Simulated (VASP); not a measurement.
# LuAgO2 (R-3m) in VASP: further runs

Runs on LuAgO2. Level: PBEsol. Tasks: single point, relaxation of cell and atoms.

Everything below comes from runs of VASP 6.6.1. Logs are shortened: lines on timing, memory, paths and dates and some standing lists are left out, and cuts for length are marked.

### 1 The cell of the first run

The structure is trigonal, space group R-3m (No. 166). Conventional cell: a = 3.391 Å, b = 3.391 Å, c = 18.489 Å, α = 90.00°, β = 90.00°, γ = 120.00°. Within 2.9 Å of Lu (site symmetry -3m) lie 6 O at 2.22 Å. Ag (site symmetry -3m) has 2 O at 2.04 Å within 2.7 Å. Within 2.7 Å of O (site symmetry 3m) lie 1 Ag at 2.04 Å and 3 Lu at 2.22 Å.

### 2 Single point, PBEsol

The input, INCAR:

```
SYSTEM = LuAgO2
PREC = Accurate ; ENCUT = 520
EDIFF = 1E-7 ; ISMEAR = 0
SIGMA = 0.01 ; LREAL = .FALSE.
LASPH = .TRUE. ; NELM = 60
ALGO = Normal ; ISIF = 2
LWAVE = .FALSE. ; LCHARG = .FALSE.
GGA = PS ; NBANDS = 32
```

The input, KPOINTS:

```
regular mesh
0
G
  8 8 8
  0 0 0
```

The input, POSCAR:

```
LuAgO2
1.0
    1.6956736323      0.9789976281      6.1631520536
   -1.6956736323      0.9789976281      6.1631520536
    0.0000000000     -1.9579952562      6.1631520536
Lu Ag O
1 1 2
Direct
    0.5000000000      0.5000000000      0.5000000000
    0.0000000000      0.0000000000      0.0000000000
    0.8894957859      0.8894957859      0.8894957859
    0.1105042141      0.1105042141      0.1105042141
```

Potentials or basis: VASP PAW PBE potentials, release 64 (Lu, Ag, O).

On the command line:

```console
$ cat potpaw_PBE.64/Lu/POTCAR potpaw_PBE.64/Ag/POTCAR potpaw_PBE.64/O/POTCAR > POTCAR
$ mpirun -np 1 vasp_std > vasp.out
```

OUTCAR:

```text
SYSTEM = LuAgO2
   PREC = Accurate
   ENCUT = 520
   EDIFF = 1E-7
   ISMEAR = 0
   LREAL = .FALSE.
   LASPH = .TRUE.
   NELM = 60
   ISIF = 2
   GGA = PS

 ion  position               nearest neighbor table
   1  0.500  0.500  0.500-   4 2.22   4 2.22   3 2.22   3 2.22   4 2.22   3 2.22   2 3.65   2 3.65
                             2 3.65   2 3.65   2 3.65   2 3.65
   2  0.000  0.000  0.000-   3 2.04   4 2.04   1 3.65   1 3.65   1 3.65   1 3.65   1 3.65   1 3.65

   3  0.889  0.889  0.889-   2 2.04   1 2.22   1 2.22   1 2.22
   4  0.111  0.111  0.111-   2 2.04   1 2.22   1 2.22   1 2.22

  LATTYP: Found a trigonal (rhomboedric) cell.
 ALAT       =     6.4666984357
 COS(alpha) =     0.8624852410

  Lattice vectors:

 A1 = (   1.6956736323,   0.9789976281,   6.1631520536)
 A2 = (  -1.6956736323,   0.9789976281,   6.1631520536)
 A3 = (   0.0000000000,  -1.9579952562,   6.1631520536)

Analysis of symmetry for initial positions (statically):
=====================================================================
 Subroutine PRICEL returns:
 Original cell was already a primitive cell.

 Routine SETGRP: Setting up the symmetry group for a
 trigonal (rhombohedral) supercell.

 Subroutine GETGRP returns: Found 12 space group operations
 (whereof 12 operations were pure point group operations)
 out of a pool of 12 trial point group operations.

The static configuration has the point symmetry D_3d.

Analysis of symmetry for dynamics (positions and initial velocities):
=====================================================================
 Subroutine PRICEL returns:
 Original cell was already a primitive cell.

 Routine SETGRP: Setting up the symmetry group for a
 trigonal (rhombohedral) supercell.

 Subroutine GETGRP returns: Found 12 space group operations
 (whereof 12 operations were pure point group operations)
 out of a pool of 12 trial point group operations.

The dynamic configuration has the point symmetry D_3d.

 Subroutine INISYM returns: Found 12 space group operations
 (whereof 12 operations are pure point group operations),
 and found     1 'primitive' translations

----------------------------------------------------------------------------------------

                                     Primitive cell

  volume of cell :      61.3872

[... 90 lines left out ...]
   ENCUT  =  520.0 eV  38.22 Ry    6.18 a.u.  12.02 12.02 12.02*2*pi/ulx,y,z
   NELM   =     60;   NELMIN=  2; NELMDL= -5     # of ELM steps
   EDIFF  = 0.1E-06   stopping-criterion for ELM
   LREAL  =      F    real-space projection
   EDIFFG = 0.1E-05   stopping-criterion for IOM
   NSW    =      0    number of steps for IOM
   IBRION =     -1    ionic relax: 0-MD 1-quasi-New 2-CG
   NFREE  =      0    steps in history (QN), initial steepest desc. (CG)
   ISIF   =      2    stress and relaxation
   ISYM   =      2    0-nonsym 1-usesym 2-fastsym
   POTIM  = 0.5000    time-step for ionic-motion
   TEBEG  =    0.0;   TEEND  =   0.0 temperature during run
   PSTRESS=    0.0 pullay stress
   NELECT =      48.0000    total number of electrons
   NUPDOWN=      -1.0000    fix difference up-down
   EMIN   =  10.00;   EMAX   =-10.00  energy-range for DOS
   EFERMI =   0.00;   METHOD = LEGACY
   ISMEAR =     0;   SIGMA  =   0.01  broadening in eV -4-tet -1-fermi 0-gaus
   EFERMI_NEDOS =   21; number of points for ismear=-14 and -15
   IALGO  =     38    algorithm
   IMIX   =      4    mixing-type and parameters
     AMIX     =   0.40;   BMIX     =  1.00
     AMIX_MAG =   1.60;   BMIX_MAG =  1.00
  volume/ion in A,a.u.               =      15.35       103.57
  Fermi-wavevector in a.u.,A,eV,Ry     =   1.508213  2.850109 30.949244  2.274705
  Thomas-Fermi vector in A             =   2.618697
   LORBIT       =      0    0 simple, 1 ext, 2 COOP (PROOUT), +10 PAW based schemes
   GGA     = PS    functional components
   LHFCALC =     F    Hartree Fock is set to
   AEXX    =    0.0000 exact exchange contribution
   IVDW    =     0    specifies the selected vdW correction
   LEPSILON=     F    determine dielectric tensor
   LRPA    =     F    only Hartree local field effects (RPA)
 non-spin polarized calculation
 Gauss-broadening in eV      SIGMA  =   0.01
  energy-cutoff  :      520.00
  volume of cell :       61.39
 maximum number of plane-waves:      1670
   NGX = 23   NGY = 23   NGZ = 23

 number of electron      48.0000008 magnetization

 Free energy of the ion-electron system (eV)
  ---------------------------------------------------
  ext. energy  EPLUGINS =         0.00000000
  ---------------------------------------------------
  free energy    TOTEN  =       -27.75321170 eV

  energy without entropy =      -27.75321170  energy(sigma->0) =      -27.75321170

 E-fermi :   2.6313     XC(G=0): -11.1548

 val. band max:        2.4776329327   @ k =   0.5000   0.0000   0.0000
 cond. band min:       4.6321384183   @ k =   0.0000   0.0000   0.0000
 fundamental gap:      2.1545054856
 Fermi energy:         2.6313027514

 k-point     1 :       0.0000    0.0000    0.0000
  band No.  band energies     occupation
      1     -51.2695      2.00000
      2     -22.3709      2.00000
      3     -21.8199      2.00000
      4     -21.8199      2.00000
      5     -15.1959      2.00000
      6     -13.7798      2.00000
[... 829 lines left out ...]
     31      13.0430      0.00000
     32      13.1519      0.00000

 [... further k-points ...]

------------------------ aborting loop because EDIFF is reached ----------------------------------------

  FORCE on cell =-STRESS in cart. coord.  units (eV):
  Direction    XX          YY          ZZ          XY          YZ          ZX
  --------------------------------------------------------------------------------------
  -------------------------------------------------------------------------------------
  Total        0.2533314      0.2533314      0.0939856      0.0000000     -0.0000000      0.0000000
  in kB        6.6118295      6.6118295      2.4529803      0.0000000     -0.0000000      0.0000000
  external PRESSURE =       5.2255464 kB  Pullay stress =       0.0000000 kB

 VOLUME and BASIS-vectors are now :
 -----------------------------------------------------------------------------
  energy-cutoff  :      520.00
  volume of cell :       61.39
      direct lattice vectors                 reciprocal lattice vectors
     1.695673632  0.978997628  6.163152054     0.294868063  0.170242156  0.054084879
    -1.695673632  0.978997628  6.163152054    -0.294868063  0.170242156  0.054084879
     0.000000000 -1.957995256  6.163152054     0.000000000 -0.340484311  0.054084879

 POSITION                                       TOTAL-FORCE (eV/Angst)
 -----------------------------------------------------------------------------------
      0.00000      0.00000      9.24473        -0.000000      0.000000      0.000000
      0.00000      0.00000      0.00000         0.000000      0.000000      0.000000
      0.00000      0.00000     16.44629         0.000000      0.000000      0.087160
      0.00000      0.00000      2.04316         0.000000     -0.000000     -0.087160
 -----------------------------------------------------------------------------------
    total drift:                               -0.000000      0.000000     -0.000000

  FREE ENERGIE OF THE ION-ELECTRON SYSTEM (eV)
  ---------------------------------------------------
  free  energy   TOTEN  =       -27.7532117025 eV

  energy  without entropy=      -27.7532117025  energy(sigma->0) =      -27.75321170
```

Wall time 3.8 min (1 thread of Intel Xeon 6975P-C (Granite Rapids), shared host); peak memory 0.42 GiB.

What came out:

| Property | Result |
| --- | --- |
| Free energy | -27.7532 eV |
| Pressure | 0.5 GPa |
| Largest force | 0.087 eV/Å |
| Band gap on the k mesh | 2.15 eV (least direct gap 2.95 eV) |

Forces in eV/Å, atoms in the order of the input:
```
Lu   0.000  0.000  0.000
Ag   0.000  0.000  0.000
O    0.000  0.000  0.087
O    0.000  0.000 -0.087
```

Caveat: the PAW data sets were made with another functional, which shifts forces and pressure a little; spin-orbit coupling is left out, which moves the levels of the heavy elements. A k mesh can miss the band edges.

### 3 Single point, PBEsol

This run uses another cell than the first one, of 15.62 Å³/atom.

The input, INCAR:

```
SYSTEM = LuAgO2
ALGO = Normal
EDIFF = 1E-6
ENCUT = 520
GGA = PS
ISIF = 2
ISMEAR = 0
LASPH = .TRUE.
LCHARG = .FALSE.
LREAL = .FALSE.
LWAVE = .FALSE.
NBANDS = 32
NELM = 80
PREC = Accurate
SIGMA = 0.01
```

The input, KPOINTS:

```
k-points
0
G
  8 8 8
  0 0 0
```

The input, POSCAR:

```
LuAgO2
1.0
    1.7082903931      0.9862819183      6.1790894855
   -1.7082903931      0.9862819183      6.1790894855
    0.0000000000     -1.9725638366      6.1790894855
Lu Ag O
1 1 2
Direct
    0.5000000000      0.5000000000      0.5000000000
    0.0000000000      0.0000000000      0.0000000000
    0.8892484684      0.8892484684      0.8892484684
    0.1107515316      0.1107515316      0.1107515316
```

Potentials or basis: VASP PAW PBE potentials, release 64 (Lu, Ag, O).

On the command line:

```console
$ cat potpaw_PBE.64/Lu/POTCAR potpaw_PBE.64/Ag/POTCAR potpaw_PBE.64/O/POTCAR > POTCAR
$ mpirun -np 1 vasp_std > vasp.out
```

OUTCAR:

```text
SYSTEM = LuAgO2
   EDIFF = 1E-6
   ENCUT = 520
   GGA = PS
   ISIF = 2
   ISMEAR = 0
   LASPH = .TRUE.
   LREAL = .FALSE.
   NELM = 80
   PREC = Accurate

 ion  position               nearest neighbor table
   1  0.500  0.500  0.500-   4 2.23   3 2.23   4 2.23   4 2.23   3 2.23   3 2.23   2 3.67   2 3.67
                             2 3.67   2 3.67   2 3.67   2 3.67
   2  0.000  0.000  0.000-   3 2.05   4 2.05   1 3.67   1 3.67   1 3.67   1 3.67   1 3.67   1 3.67

   3  0.889  0.889  0.889-   2 2.05   1 2.23   1 2.23   1 2.23
   4  0.111  0.111  0.111-   2 2.05   1 2.23   1 2.23   1 2.23

  LATTYP: Found a trigonal (rhomboedric) cell.
 ALAT       =     6.4863051855
 COS(alpha) =     0.8612737536

  Lattice vectors:

 A1 = (   1.7082903931,   0.9862819183,   6.1790894855)
 A2 = (  -1.7082903931,   0.9862819183,   6.1790894855)
 A3 = (   0.0000000000,  -1.9725638366,   6.1790894855)

Analysis of symmetry for initial positions (statically):
=====================================================================
 Subroutine PRICEL returns:
 Original cell was already a primitive cell.
[... 173 lines left out ...]

 E-fermi :   2.4098     XC(G=0): -11.0561

 val. band max:        2.3196057751   @ k =   0.5000   0.0000   0.0000
 cond. band min:       4.4464396144   @ k =   0.0000   0.0000   0.0000
 fundamental gap:      2.1268338393
 Fermi energy:         2.4098353265

 k-point     1 :       0.0000    0.0000    0.0000
  band No.  band energies     occupation
      1     -51.4530      2.00000
      2     -22.5262      2.00000
      3     -22.0030      2.00000
      4     -22.0030      2.00000
      5     -15.2431      2.00000
      6     -13.8806      2.00000
[... 829 lines left out ...]
     31      12.7922      0.00000
     32      12.8928      0.00000

 [... further k-points ...]

------------------------ aborting loop because EDIFF is reached ----------------------------------------

  FORCE on cell =-STRESS in cart. coord.  units (eV):
  Direction    XX          YY          ZZ          XY          YZ          ZX
  --------------------------------------------------------------------------------------
  -------------------------------------------------------------------------------------
  Total       -0.5205489     -0.5205489     -0.6723240     -0.0000000      0.0000000      0.0000000
  in kB      -13.3516080    -13.3516080    -17.2445022     -0.0000000      0.0000000      0.0000000
  external PRESSURE =     -14.6492394 kB  Pullay stress =       0.0000000 kB

 VOLUME and BASIS-vectors are now :
 -----------------------------------------------------------------------------
  energy-cutoff  :      520.00
  volume of cell :       62.47
      direct lattice vectors                 reciprocal lattice vectors
     1.708290393  0.986281918  6.179089485     0.292690284  0.168984814  0.053945380
    -1.708290393  0.986281918  6.179089485    -0.292690284  0.168984814  0.053945380
     0.000000000 -1.972563837  6.179089485     0.000000000 -0.337969628  0.053945380

 POSITION                                       TOTAL-FORCE (eV/Angst)
 -----------------------------------------------------------------------------------
      0.00000      0.00000      9.26863        -0.000000      0.000000     -0.000000
      0.00000      0.00000      0.00000         0.000000      0.000000     -0.000000
      0.00000      0.00000     16.48424         0.000000      0.000000      0.082979
      0.00000      0.00000      2.05303         0.000000     -0.000000     -0.082979
 -----------------------------------------------------------------------------------
    total drift:                               -0.000000     -0.000000     -0.000000

  FREE ENERGIE OF THE ION-ELECTRON SYSTEM (eV)
  ---------------------------------------------------
  free  energy   TOTEN  =       -27.7507149202 eV

  energy  without entropy=      -27.7507149202  energy(sigma->0) =      -27.75071492
```

OSZICAR:

```text
N       E                     dE             d eps       ncg     rms          rms(c)
DAV:   1     0.354913741092E+03    0.35491E+03   -0.20899E+04  6128   0.460E+03
DAV:   2     0.109206536245E+02   -0.34399E+03   -0.31601E+03  5216   0.697E+02
DAV:   3    -0.297311650803E+02   -0.40652E+02   -0.39746E+02  5104   0.142E+02
DAV:   4    -0.322698643265E+02   -0.25387E+01   -0.25287E+01  5928   0.314E+01
DAV:   5    -0.323470028312E+02   -0.77139E-01   -0.77096E-01  5824   0.472E+00    0.160E+01
DAV:   6    -0.278296660714E+02    0.45173E+01   -0.14137E+01  6464   0.503E+01    0.916E+00
DAV:   7    -0.278244833067E+02    0.51828E-02   -0.24653E+00  6296   0.242E+01    0.579E+00
DAV:   8    -0.277940410274E+02    0.30442E-01   -0.84013E-01  6656   0.242E+01    0.163E+00
DAV:   9    -0.277497520903E+02    0.44289E-01   -0.17314E-01  6784   0.890E+00    0.568E-01
DAV:  10    -0.277509758646E+02   -0.12238E-02   -0.71879E-02  6088   0.336E+00    0.316E-01
DAV:  11    -0.277506298229E+02    0.34604E-03   -0.52841E-03  6456   0.875E-01    0.905E-02
DAV:  12    -0.277507072071E+02   -0.77384E-04   -0.60163E-04  5616   0.213E-01    0.191E-02
DAV:  13    -0.277507129352E+02   -0.57281E-05   -0.14054E-05  6688   0.840E-02    0.691E-03
DAV:  14    -0.277507148039E+02   -0.18687E-05   -0.37612E-06  4920   0.215E-02    0.172E-03
DAV:  15    -0.277507149202E+02   -0.11628E-06   -0.68226E-07  2992   0.144E-02
   1 F= -.27750715E+02 E0= -.27750715E+02  d E =-.145127E-39
```

Wall time 3.8 min (1 thread of Intel Xeon 6975P-C (Granite Rapids), shared host); peak memory 0.42 GiB.

What came out:

- Free energy: -27.7507 eV
- Pressure: -1.5 GPa
- Largest force: 0.083 eV/Å
- Band gap on the k mesh: 2.13 eV (least direct gap 2.91 eV)

Forces in eV/Å, atoms in the order of the input:
```
Lu   0.000  0.000  0.000
Ag   0.000  0.000  0.000
O    0.000  0.000  0.083
O    0.000  0.000 -0.083
```

Stress tensor (GPa, compression positive):
```
-1.34  0.00  0.00
 0.00 -1.34  0.00
 0.00  0.00 -1.72
```

Caveat: the PAW data sets were made with another functional, which shifts forces and pressure a little; spin-orbit coupling is left out, which moves the levels of the heavy elements. A k mesh can miss the band edges.

(Part 1 of 3 ends here.)
